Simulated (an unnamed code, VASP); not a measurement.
## Ga (alpha-Ga (Cmce)) in two plane-wave programs

Aim: how closely do two programs agree when they are given the same cell, functional and k mesh? The cell is taken from a series of runs on this material, whose earlier steps may have relaxed, scaled, displaced or heated it; both programs get it as it stands.

Method: plane waves, with VASP 6.6.1 beside it; r2SCANh with an exact-exchange share of 0.1, in the unnamed code.

**1. The structure**

Symmetry: Cmce, No. 64, orthorhombic system. The conventional cell has a = 4.472 Å, b = 7.592 Å, c = 4.526 Å, α = 90.00°, β = 90.00°, γ = 90.00°. Ga has 7 Ga at 2.49 to 2.76 Å nearest.

As a file:

```
Ga
1.0
     2.23610   -3.79589    0.00000
     2.23610    3.79589    0.00000
     0.00000    0.00000    4.52626
Ga
4
Direct
  0.84404 0.15596 0.08467
  0.65596 0.34404 0.58467
  0.15596 0.84404 0.91533
  0.34404 0.65596 0.41533
```

**2. VASP: single point, r2SCANh with an exact-exchange share of 0.1**

With cell and atoms fixed, the geometry can't cause a difference; cores, projectors, grids and the points listed under the comparison can.

Lines of VASP's logs that name or quote its potential files are left out.

The run reads the wave functions of an earlier VASP run, which isn't shown here.

Input file INCAR:

```
SYSTEM = Ga
PREC = Accurate
ENCUT = 400
EDIFF = 1E-06
NELM = 100
ISMEAR = -1
SIGMA = 0.05
LREAL = .FALSE.
ALGO = Normal
LHFCALC = .TRUE.
AEXX = 0.1
METAGGA = R2SCAN
LASPH = .TRUE.
NBANDS = 32
PRECFOCK = Fast
LORBIT = 11
LWAVE = .FALSE.
LCHARG = .FALSE.
KPAR = 16
ISIF = 2
```

Input file POSCAR:

```
Ga
1.0
    2.2361002523     -3.7958901635      0.0000000000
    2.2361002523      3.7958901635      0.0000000000
    0.0000000000      0.0000000000      4.5262601013
Ga
4
Direct
    0.8440357399      0.1559642601      0.0846682201
    0.6559642601      0.3440357399      0.5846682201
    0.1559642601      0.8440357399      0.9153317799
    0.3440357399      0.6559642601      0.4153317799
```

Input file KPOINTS:

```
Automatic mesh
0
Gamma
6 6 5
0 0 0
```

PAW data sets: Ga_d (PBE family, release 64).

Launch:

```console
mpirun -np 16 vasp_std
```

Numbers of over 12 decimals in the logs are rounded to 6 here.

Output:

```text
[banner, memory and clock lines left out]
running   16 mpi-ranks, on    1 nodes
 distrk:  each k-point on    1 cores,   16 groups
 distr:  one band on    1 cores,    1 groups

 POSCAR found type information on POSCAR Ga
 POSCAR found :  1 types and       4 ions
|                                                                             |
|           W    W    AA    RRRRR   N    N  II  N    N   GGGG   !!!           |
|           W    W   A  A   R    R  NN   N  II  NN   N  G    G  !!!           |
|           W    W  A    A  R    R  N N  N  II  N N  N  G       !!!           |
|           W WW W  AAAAAA  RRRRR   N  N N  II  N  N N  G  GGG   !            |
|           WW  WW  A    A  R   R   N   NN  II  N   NN  G    G                |
|           W    W  A    A  R    R  N    N  II  N    N   GGGG   !!!           |
|                                                                             |
|     For optimal performance we recommend to set                             |
|       NCORE = 2 up to number-of-cores-per-socket                            |
|     NCORE specifies how many cores store one orbital (NPAR=cpu/NCORE).      |
|     This setting can greatly improve the performance of VASP for DFT.       |
|     The default, NCORE=1 might be grossly inefficient on modern             |
|     multi-core architectures or massively parallel machines. Do your        |
|     Unfortunately you need to use the default for GW and RPA                |
|     calculations (for HF NCORE is supported but not extensively tested      |
|     yet).                                                                   |
|                                                                             |

|                                                                             |
|               ----> ADVICE to this user running VASP <----                  |
|                                                                             |
|     You enforced a specific xc type in the INCAR file but a different       |
|     [... a line on the potential file left out ...]
|     I HOPE YOU KNOW WHAT YOU ARE DOING!                                     |
|                                                                             |

 LDA part: xc-table for (None), standard interpolation
 found WAVECAR, reading the header
 POSCAR, INCAR and KPOINTS ok, starting setup
 FFT: planning ... GRIDC
 FFT: planning ... GRID_SOFT
 FFT: planning ... GRID
 reading WAVECAR
 the WAVECAR file was read successfully
 initial charge from wavefunction
 entering main loop
       N       E                     dE             d eps       ncg     rms          rms(c)
DAV:   1    -0.437853363866E+02   -0.43785E+02   -0.18178E+00  2888   0.171E+01    0.101E+00
DAV:   2    -0.437453179601E+02    0.40018E-01   -0.13704E-01  3048   0.474E+00    0.405E-01
DAV:   3    -0.437446185677E+02    0.69939E-03   -0.25772E-02  3384   0.163E+00    0.204E-01
DAV:   4    -0.437453071179E+02   -0.68855E-03   -0.18428E-03  3512   0.375E-01    0.122E-01
DAV:   5    -0.437455276006E+02   -0.22048E-03   -0.14993E-04  3576   0.833E-02    0.763E-02
DAV:   6    -0.437456267690E+02   -0.99168E-04   -0.25904E-05  3368   0.323E-02    0.477E-02
DAV:   7    -0.437456763056E+02   -0.49537E-04   -0.73166E-06  2512   0.188E-02    0.300E-02
DAV:   8    -0.437457018574E+02   -0.25552E-04   -0.31454E-06  2320   0.138E-02    0.189E-02
DAV:   9    -0.437457156489E+02   -0.13791E-04   -0.12656E-06  1856   0.105E-02    0.119E-02
DAV:  10    -0.437457235317E+02   -0.78828E-05   -0.94916E-07  1560   0.893E-03    0.755E-03
DAV:  11    -0.437457277267E+02   -0.41950E-05   -0.47485E-07  1464   0.696E-03    0.475E-03
DAV:  12    -0.437457304283E+02   -0.27016E-05   -0.35179E-07  1440   0.558E-03    0.305E-03
DAV:  13    -0.437457318441E+02   -0.14158E-05   -0.16501E-07  1440   0.423E-03    0.192E-03
DAV:  14    -0.437457328463E+02   -0.10022E-05   -0.10570E-07  1392   0.315E-03    0.125E-03
DAV:  15    -0.437457333579E+02   -0.51154E-06   -0.50628E-08  1360   0.238E-03
   1 F= -.43745733E+02 E0= -.43744016E+02  d E =-.343401E-02
```

From OUTCAR (step 2):

```text
ion  position               nearest neighbor table
   1  0.844  0.156  0.085-   3 2.49   2 2.68   2 2.68   4 2.69   4 2.69   3 2.76   3 2.76
   2  0.656  0.344  0.585-   4 2.49   1 2.68   1 2.68   3 2.69   3 2.69   4 2.76   4 2.76
   3  0.156  0.844  0.915-   1 2.49   4 2.68   4 2.68   2 2.69   2 2.69   1 2.76   1 2.76
   4  0.344  0.656  0.415-   2 2.49   3 2.68   3 2.68   1 2.69   1 2.69   2 2.76   2 2.76

  LATTYP: Found a base centered orthorhombic cell.
 ALAT       =     4.4722005046
 B/A-ratio  =     1.6975491862
 C/A-ratio  =     1.0120879188

 Subroutine GETGRP returns: Found  8 space group operations
 (whereof  4 operations were pure point group operations)

The static configuration has the point symmetry C_2h.
 The point group associated with its full space group is D_2h.

 Found     39 irreducible k-points:

   k-points           NKPTS =     39   k-points in BZ     NKDIM =    180   number of bands    NBANDS=     32

   dimension x,y,z NGX =    30 NGY =   30 NGZ =   30
   dimension x,y,z NGXF=    60 NGYF=   60 NGZF=   60

   ENCUT  =  400.0 eV  29.40 Ry    5.42 a.u.   7.18  7.18  7.38*2*pi/ulx,y,z

   NELECT =      52.0000    total number of electrons

 k-points in reciprocal lattice and weights: Automatic mesh
   0.00000000  0.00000000  0.00000000       0.006
   0.16666667  0.00000000  0.00000000       0.022
   0.33333333 -0.00000000  0.00000000       0.022
   0.50000000 -0.00000000  0.00000000       0.011
   0.16666667  0.16666667  0.00000000       0.011
   0.33333333  0.16666667  0.00000000       0.022
   0.50000000  0.16666667  0.00000000       0.022
  -0.33333333  0.16666667  0.00000000       0.022
  -0.16666667  0.16666667  0.00000000       0.011
[...]
-0.33333333  0.33333333  0.40000000       0.022
   0.50000000  0.50000000  0.40000000       0.011

  exchange ACFDT corr.  =         0.00000000  see jH, gK, PRB 81, 115126

 average (electrostatic) potential at core
       1 -66.5567       2 -66.5567       3 -66.5567       4 -66.5567

 E-fermi :   4.9886

 k-point     1 :       0.0000    0.0000    0.0000
  band No.  band energies     occupation
    ...
     22       0.2680      2.00000
     23       0.7065      2.00000
     24       2.9581      2.00000
     25       3.4073      2.00000
     26       4.0525      2.00000
     27       6.1629      0.00000
     28       6.4206      0.00000
     29       6.5289      0.00000
     30      10.9994      0.00000
     31      11.0997      0.00000
    ...

 k-point     2 :       0.1667    0.0000    0.0000
  band No.  band energies     occupation
    ...
     22      -0.1049      2.00000
     23       0.8289      2.00000
     24       0.9017      2.00000
     25       3.4128      2.00000
     26       4.2303      2.00000
     27       6.1967      0.00000
     28       7.6590      0.00000
     29       8.7935      0.00000
     30       9.2469      0.00000
     31       9.8471      0.00000
    ...

 k-point     3 :       0.3333   -0.0000    0.0000
  band No.  band energies     occupation
    ...
     22      -2.4816      2.00000
     23       0.9792      2.00000
     24       1.2227      2.00000
     25       2.9842      2.00000
     26       3.3692      2.00000
     27       7.0180      0.00000
     28       7.2255      0.00000
     29       8.7286      0.00000
     30       9.6494      0.00000
     31      10.7326      0.00000
    ...

  Total       -0.4099555     -0.4647983     -0.2339003      0.0000000     -0.0000000      0.0000000
  in kB       -8.5481644     -9.6917174     -4.8771586      0.0000000     -0.0000000      0.0000000
  external PRESSURE =      -7.7056801 kB  Pullay stress =       0.0000000 kB

  energy-cutoff  :      400.00
  volume of cell :       76.84
      direct lattice vectors                 reciprocal lattice vectors
     2.236100252 -3.795890164  0.000000000     0.223603570 -0.131721409  0.000000000
     2.236100252  3.795890164  0.000000000     0.223603570  0.131721409  0.000000000
     0.000000000  0.000000000  4.526260101     0.000000000  0.000000000  0.220932951

 POSITION                                       TOTAL-FORCE (eV/Angst)
 -----------------------------------------------------------------------------------
      2.23610     -2.61184      0.38323         0.000000     -0.058992     -0.023291
      2.23610     -1.18405      2.64636         0.000000      0.058992     -0.023291
      2.23610      2.61184      4.14303         0.000000      0.058992      0.023291
      2.23610      1.18405      1.87990         0.000000     -0.058992      0.023291
 -----------------------------------------------------------------------------------
    total drift:                               -0.000000      0.000000      0.000000

  FREE ENERGIE OF THE ION-ELECTRON SYSTEM (eV)
  ---------------------------------------------------
  free  energy   TOTEN  =       -43.7457333579 eV

  energy  without entropy=      -43.7422993528  energy(sigma->0) =      -43.74401636

 total charge
# of ion       s       p       d       tot
------------------------------------------
    1        0.909   0.746   9.963  11.618
    2        0.909   0.746   9.963  11.618
    3        0.909   0.746   9.963  11.618
    4        0.909   0.746   9.963  11.618
--------------------------------------------------
tot          3.635   2.984  39.853  46.473

[... 3 further parts left out ...]
```

The run ends at a pressure of -0.77 GPa, with forces up to 0.063 eV/Å.

(Part 1 of 2 ends here.)

[Lines on the potential files, build, host, timing and source positions are cut from VASP's logs without a mark.]

[Logs are printed without paths, hosts, clocks, repeated set-up lines and the standing remarks that a program may print on its own settings, such as how far it seeks lower states.]

[Hosts, paths, dates, database ids (printed as entryN), source tags and the programs' standing remarks are cut or masked in the printed files.]

[VASP runs that did not converge can be left out without a line of their own.]
